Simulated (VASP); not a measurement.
# Cu3Sn (Pmmn) in VASP: single point with PBEsol

Aim: the single point of Cu3Sn with PBEsol.

All numbers are computed with VASP 6.6.1; they aren't measurements. Logs are shortened: lines on timing, memory, paths and dates and some standing lists are left out, and cuts for length are marked.

## 1. The cell of the first run

Symmetry: Pmmn, No. 59, orthorhombic system. Conventional cell: a = 4.419 Å, b = 5.615 Å, c = 4.848 Å, α = 90.00°, β = 90.00°, γ = 90.00°. Within 3.6 Å of Cu (site symmetry mm2) lie 8 Cu at 2.74 to 2.80 Å and 4 Sn at 2.74 to 2.81 Å. Cu (site symmetry m) has 8 Cu at 2.74 to 2.81 Å and 4 Sn at 2.74 to 2.80 Å within 3.6 Å. Sn (site symmetry mm2) has 12 Cu at 2.74 to 2.81 Å within 3.6 Å.

## 2. Single point, PBEsol

File INCAR:

```
SYSTEM = Cu3Sn
ALGO     = Normal         ! electronic algorithm
EDIFF    = 1E-7           ! SCF threshold, eV
ENCUT    = 520            ! plane-wave cutoff, eV
GGA      = PS             ! functional
ISIF     = 2              ! what is computed and relaxed
ISMEAR   = -1             ! smearing method
LASPH    = .TRUE.         ! aspherical terms in the spheres
LCHARG   = .FALSE.        ! write CHGCAR
LREAL    = .FALSE.        ! projectors in reciprocal space
LWAVE    = .FALSE.        ! write WAVECAR
NBANDS   = 57             ! bands
NELM     = 60             ! most SCF steps
PREC     = Accurate       ! precision mode
SIGMA    = 0.1            ! smearing width, eV
```

File KPOINTS:

```
k-points
0
G
  6 5 6
  0 0 0
```

File POSCAR:

```
Cu3Sn
1.0
    4.4185354060      0.0000000000      0.0000000000
    0.0000000000      5.6152220785      0.0000000000
    0.0000000000      0.0000000000      4.8481152372
Cu Sn
6 2
Direct
    0.5000000000      0.0000000000      0.3330000000
    0.0000000000      0.5000000000      0.6670000000
    0.0000000000      0.2500000000      0.1670000000
    0.0000000000      0.7500000000      0.1670000000
    0.5000000000      0.7500000000      0.8330000000
    0.5000000000      0.2500000000      0.8330000000
    0.0000000000      0.0000000000      0.6670000000
    0.5000000000      0.5000000000      0.3330000000
```

Potentials or basis: VASP PAW PBE potentials, release 64 (Cu, Sn_d).

Command:

```
> cat potpaw_PBE.64/Cu/POTCAR potpaw_PBE.64/Sn_d/POTCAR > POTCAR
> mpirun -np 1 vasp_std > vasp.out
```

OUTCAR:

```text
SYSTEM = Cu3Sn
   EDIFF = 1E-7
   ENCUT = 520
   GGA = PS
   ISIF = 2
   ISMEAR = -1
   LASPH = .TRUE.
   LREAL = .FALSE.
   NELM = 60
   PREC = Accurate

 ion  position               nearest neighbor table
   1  0.500  0.000  0.333-   3 2.74   4 2.74   3 2.74   4 2.74   7 2.74   7 2.74   8 2.81   8 2.81

   2  0.000  0.500  0.667-   5 2.74   6 2.74   5 2.74   6 2.74   8 2.74   8 2.74   7 2.81   7 2.81

   3  0.000  0.250  0.167-   1 2.74   8 2.74   1 2.74   8 2.74   6 2.74   6 2.74   7 2.80   7 2.80

   4  0.000  0.750  0.167-   1 2.74   8 2.74   1 2.74   8 2.74   5 2.74   5 2.74   7 2.80   7 2.80

   5  0.500  0.750  0.833-   2 2.74   7 2.74   2 2.74   7 2.74   4 2.74   4 2.74   8 2.80   8 2.80

   6  0.500  0.250  0.833-   2 2.74   7 2.74   2 2.74   7 2.74   3 2.74   3 2.74   8 2.80   8 2.80

   7  0.000  0.000  0.667-   5 2.74   6 2.74   5 2.74   6 2.74   1 2.74   1 2.74   4 2.80   3 2.80
                             4 2.80   3 2.80   2 2.81   2 2.81
   8  0.500  0.500  0.333-   3 2.74   4 2.74   3 2.74   4 2.74   2 2.74   2 2.74   6 2.80   5 2.80
                             6 2.80   5 2.80   1 2.81   1 2.81

  LATTYP: Found a simple orthorhombic cell.
 ALAT       =     4.4185354060
 B/A-ratio  =     1.0972222222
 C/A-ratio  =     1.2708333333

  Lattice vectors:

 A1 = (  -4.4185354060,   0.0000000000,   0.0000000000)
 A2 = (   0.0000000000,   0.0000000000,   4.8481152372)
 A3 = (   0.0000000000,   5.6152220785,   0.0000000000)

Analysis of symmetry for initial positions (statically):
=====================================================================
 Subroutine PRICEL returns:
 Original cell was already a primitive cell.

 Routine SETGRP: Setting up the symmetry group for a
 simple orthorhombic supercell.

 Subroutine GETGRP returns: Found  8 space group operations
 (whereof  4 operations were pure point group operations)
 out of a pool of  8 trial point group operations.

The static configuration has the point symmetry C_2v.
 The point group associated with its full space group is D_2h.

Analysis of symmetry for dynamics (positions and initial velocities):
=====================================================================
 Subroutine PRICEL returns:
 Original cell was already a primitive cell.

 Routine SETGRP: Setting up the symmetry group for a
 simple orthorhombic supercell.

 Subroutine GETGRP returns: Found  8 space group operations
 (whereof  4 operations were pure point group operations)
 out of a pool of  8 trial point group operations.

The dynamic configuration has the point symmetry C_2v.
 The point group associated with its full space group is D_2h.

 Subroutine INISYM returns: Found  8 space group operations
 (whereof  4 operations are pure point group operations),
 and found     1 'primitive' translations

----------------------------------------------------------------------------------------

                                     Primitive cell

  volume of cell :     120.2869

  direct lattice vectors                    reciprocal lattice vectors
     4.418535406  0.000000000  0.000000000     0.226319336  0.000000000  0.000000000
     0.000000000  5.615222079  0.000000000     0.000000000  0.178087347  0.000000000
     0.000000000  0.000000000  4.848115237     0.000000000  0.000000000  0.206265724

  length of vectors
     4.418535406  5.615222079  4.848115237     0.226319336  0.178087347  0.206265724

  position of ions in fractional coordinates (direct lattice)
     0.500000000  0.000000000  0.333000000
     0.000000000  0.500000000  0.667000000
     0.000000000  0.250000000  0.167000000
     0.000000000  0.750000000  0.167000000
     0.500000000  0.750000000  0.833000000
     0.500000000  0.250000000  0.833000000
     0.000000000  0.000000000  0.667000000
     0.500000000  0.500000000  0.333000000

  ion indices of the primitive-cell ions
   primitive index   ion index
                 1           1
                 2           2
                 3           3
                 4           4
                 5           5
                 6           6
                 7           7
                 8           8

----------------------------------------------------------------------------------------

 KPOINTS: k-points

Automatic generation of k-mesh.
 Grid dimensions read from file:
 generate k-points for:    6    5    6

 Generating k-lattice:

  Cartesian coordinates                     Fractional coordinates (reciprocal lattice)
     0.037719889  0.000000000  0.000000000     0.166666667  0.000000000  0.000000000
     0.000000000  0.035617469  0.000000000     0.000000000  0.200000000  0.000000000
     0.000000000  0.000000000  0.034377621     0.000000000  0.000000000  0.166666667

  Length of vectors
     0.037719889  0.035617469  0.034377621

  Shift w.r.t. Gamma in fractional coordinates (k-lattice)
     0.000000000  0.000000000  0.000000000

 Subroutine IBZKPT returns following result:
 ===========================================

 Found     48 irreducible k-points:

 Following reciprocal coordinates:
            Coordinates               Weight
  0.000000  0.000000  0.000000      1.000000
  0.166667  0.000000  0.000000      2.000000
  0.333333  0.000000  0.000000      2.000000
  0.500000  0.000000  0.000000      1.000000
  0.000000  0.200000  0.000000      2.000000
  0.166667  0.200000  0.000000      4.000000
[... 16 lines left out ...]
  0.333333  0.400000  0.166667      8.000000
  0.500000  0.400000  0.166667      4.000000
 [... further k-points ...]
   k-points           NKPTS =     48   k-points in BZ     NKDIM =     48   number of bands    NBANDS=     57
   number of dos      NEDOS =    301   number of ions     NIONS =      8
   total plane-waves  NPLWV =  54432
   dimension x,y,z NGX =    36 NGY =   42 NGZ =   36
   dimension x,y,z NGXF=    72 NGYF=   84 NGZF=   72
   ions per type =               6   2
   NGX,Y,Z   is equivalent  to a cutoff of  13.54, 12.43, 12.34 a.u.
   NGXF,Y,Z  is equivalent  to a cutoff of  27.09, 24.87, 24.69 a.u.
 SYSTEM =  Cu3Sn
   PREC   = accura    normal or accurate (medium, high low for compatibility)
   ISTART =      0    job   : 0-new  1-cont  2-samecut
   ICHARG =      2    charge: 1-file 2-atom 10-const
   ISPIN  =      1    spin polarized calculation?
   LNONCOLLINEAR =      F non collinear calculations
   LSORBIT =      F    spin-orbit coupling
   LASPH  =      T    aspherical Exc in radial PAW
   ENCUT  =  520.0 eV  38.22 Ry    6.18 a.u.   8.22 10.44  9.01*2*pi/ulx,y,z
   NELM   =     60;   NELMIN=  2; NELMDL= -5     # of ELM steps
   EDIFF  = 0.1E-06   stopping-criterion for ELM
   LREAL  =      F    real-space projection
   EDIFFG = 0.1E-05   stopping-criterion for IOM
   NSW    =      0    number of steps for IOM
   IBRION =     -1    ionic relax: 0-MD 1-quasi-New 2-CG
   NFREE  =      0    steps in history (QN), initial steepest desc. (CG)
   ISIF   =      2    stress and relaxation
   ISYM   =      2    0-nonsym 1-usesym 2-fastsym
   POTIM  = 0.5000    time-step for ionic-motion
   TEBEG  =    0.0;   TEEND  =   0.0 temperature during run
   PSTRESS=    0.0 pullay stress
   NELECT =      94.0000    total number of electrons
   NUPDOWN=      -1.0000    fix difference up-down
   EMIN   =  10.00;   EMAX   =-10.00  energy-range for DOS
   EFERMI =   0.00;   METHOD = LEGACY
   ISMEAR =    -1;   SIGMA  =   0.10  broadening in eV -4-tet -1-fermi 0-gaus
   EFERMI_NEDOS =   21; number of points for ismear=-14 and -15
   IALGO  =     38    algorithm
   IMIX   =      4    mixing-type and parameters
     AMIX     =   0.40;   BMIX     =  1.00
     AMIX_MAG =   1.60;   BMIX_MAG =  1.00
  volume/ion in A,a.u.               =      15.04       101.47
  Fermi-wavevector in a.u.,A,eV,Ry     =   1.507919  2.849554 30.937200  2.273820
  Thomas-Fermi vector in A             =   2.618442
   LORBIT       =      0    0 simple, 1 ext, 2 COOP (PROOUT), +10 PAW based schemes
   GGA     = PS    functional components
   LHFCALC =     F    Hartree Fock is set to
   AEXX    =    0.0000 exact exchange contribution
   IVDW    =     0    specifies the selected vdW correction
   LEPSILON=     F    determine dielectric tensor
   LRPA    =     F    only Hartree local field effects (RPA)
 non-spin polarized calculation
  energy-cutoff  :      520.00
  volume of cell :      120.29
 maximum number of plane-waves:      3268
 NGX is ok and might be reduce to    36
   NGX = 17   NGY = 21   NGZ = 19

 number of electron      94.0000050 magnetization

 Free energy of the ion-electron system (eV)
  ---------------------------------------------------
  ext. energy  EPLUGINS =         0.00000000
  ---------------------------------------------------
  free energy    TOTEN  =       -34.18472870 eV

  energy without entropy =      -34.12132075  energy(sigma->0) =      -34.15302472

 E-fermi :   8.2382     XC(G=0): -12.1411

 val. band max:        8.2270970393   @ k =   0.1667   0.4000   0.0000
 cond. band min:       8.2651661269   @ k =   0.5000   0.2000   0.0000
 fundamental gap:      0.0380690877
 Fermi energy:         8.2381773936

 k-point     1 :       0.0000    0.0000    0.0000
  band No.  band energies     occupation
      1     -13.1396      2.00000
      2     -13.1356      2.00000
      3     -13.1311      2.00000
      4     -13.1292      2.00000
      5     -13.1221      2.00000
      6     -13.1189      2.00000
[... 49 lines left out ...]
     56      13.2417      0.00000
     57      13.3218      0.00000

 k-point     2 :       0.1667    0.0000    0.0000
  band No.  band energies     occupation
      1     -13.1371      2.00000
      2     -13.1353      2.00000
      3     -13.1316      2.00000
      4     -13.1308      2.00000
      5     -13.1232      2.00000
      6     -13.1173      2.00000
[... 49 lines left out ...]
     56      13.9577      0.00000
     57      14.5442      0.00000

 k-point     3 :       0.3333    0.0000    0.0000
  band No.  band energies     occupation
      1     -13.1387      2.00000
      2     -13.1338      2.00000
      3     -13.1338      2.00000
      4     -13.1281      2.00000
      5     -13.1240      2.00000
      6     -13.1145      2.00000
[... 1194 lines left out ...]
      1     -13.1325      2.00000
      2     -13.1302      2.00000
      3     -13.1275      2.00000
      4     -13.1257      2.00000
      5     -13.1202      2.00000
      6     -13.1169      2.00000
[... 49 lines left out ...]
     56      14.3011      0.00000
     57      14.4968      0.00000

 k-point    24 :       0.5000    0.4000    0.1667
  band No.  band energies     occupation
      1     -13.1303      2.00000
      2     -13.1303      2.00000
      3     -13.1269      2.00000
      4     -13.1269      2.00000
      5     -13.1178      2.00000
      6     -13.1178      2.00000
[... 49 lines left out ...]
     56      14.0488      0.00000
     57      15.4896      0.00000

 [... further k-points ...]

------------------------ aborting loop because EDIFF is reached ----------------------------------------

  FORCE on cell =-STRESS in cart. coord.  units (eV):
  Direction    XX          YY          ZZ          XY          YZ          ZX
  --------------------------------------------------------------------------------------
  -------------------------------------------------------------------------------------
  Total       -6.6307850     -6.3991340     -6.8649830      0.0000000      0.0000000      0.0000000
  in kB      -88.3196463    -85.2341383    -91.4390773      0.0000000      0.0000000      0.0000000
  external PRESSURE =     -88.3309540 kB  Pullay stress =       0.0000000 kB

 VOLUME and BASIS-vectors are now :
 -----------------------------------------------------------------------------
  energy-cutoff  :      520.00
  volume of cell :      120.29
      direct lattice vectors                 reciprocal lattice vectors
     4.418535406  0.000000000  0.000000000     0.226319336  0.000000000  0.000000000
     0.000000000  5.615222079  0.000000000     0.000000000  0.178087347  0.000000000
     0.000000000  0.000000000  4.848115237     0.000000000  0.000000000  0.206265724

 POSITION                                       TOTAL-FORCE (eV/Angst)
 -----------------------------------------------------------------------------------
      2.20927      0.00000      1.61442        -0.000000      0.000000     -0.393938
      0.00000      2.80761      3.23369        -0.000000      0.000000      0.393938
      0.00000      1.40381      0.80964        -0.000000     -0.026834     -0.246720
      0.00000      4.21142      0.80964        -0.000000      0.026834     -0.246720
      2.20927      4.21142      4.03848         0.000000     -0.026834      0.246720
      2.20927      1.40381      4.03848         0.000000      0.026834      0.246720
      0.00000      0.00000      3.23369        -0.000000      0.000000      0.223102
      2.20927      2.80761      1.61442        -0.000000      0.000000     -0.223102
 -----------------------------------------------------------------------------------
    total drift:                                0.000000      0.000000      0.000000

  FREE ENERGIE OF THE ION-ELECTRON SYSTEM (eV)
  ---------------------------------------------------
  free  energy   TOTEN  =       -34.1847286992 eV

  energy  without entropy=      -34.1213207479  energy(sigma->0) =      -34.15302472
```

Run time: 5.3 min. Hardware: 1 thread of Intel Xeon Platinum 8375C at 2.90GHz (Ice Lake), shared host; peak memory 0.37 GiB.

What came out:

```
Free energy            : -34.1847 eV
Pressure               : -8.8 GPa
Largest force          : 0.394 eV/Å
Band gap on the k mesh : zero (bands 47 and 48 overlap by 3.24 eV)
```

Forces on the atoms (eV/Å):
```
Cu   0.000  0.000 -0.394
Cu   0.000  0.000  0.394
Cu   0.000 -0.027 -0.247
Cu   0.000  0.027 -0.247
Cu   0.000 -0.027  0.247
Cu   0.000  0.027  0.247
Sn   0.000  0.000  0.223
Sn   0.000  0.000 -0.223
```

Levels at points of the mesh, in eV from the Fermi level:
```csv
k point,band 43,band 44,band 45,band 46,band 47,band 48,band 49,band 50,band 51,band 52
"(0.00, 0.00, 0.00)",-2.18,-1.87,-1.67,-0.98,0.63,1.62,1.70,2.29,2.68,3.14
"(0.50, 0.00, 0.00)",-1.71,-1.71,-1.42,-1.42,-1.20,-1.20,1.24,1.24,4.20,4.20
"(0.00, 0.00, 0.50)",-1.81,-1.68,-1.47,-0.76,0.15,0.40,0.89,1.87,3.66,4.13
"(0.50, 0.00, 0.50)",-2.24,-2.24,-1.79,-1.79,-1.60,-1.60,0.80,0.80,1.74,1.74
```

Caveat: the cell stands under tension; the PAW data sets were made with another functional, which shifts forces and pressure a little; spin-orbit coupling is left out, which moves the levels of the heavy elements.
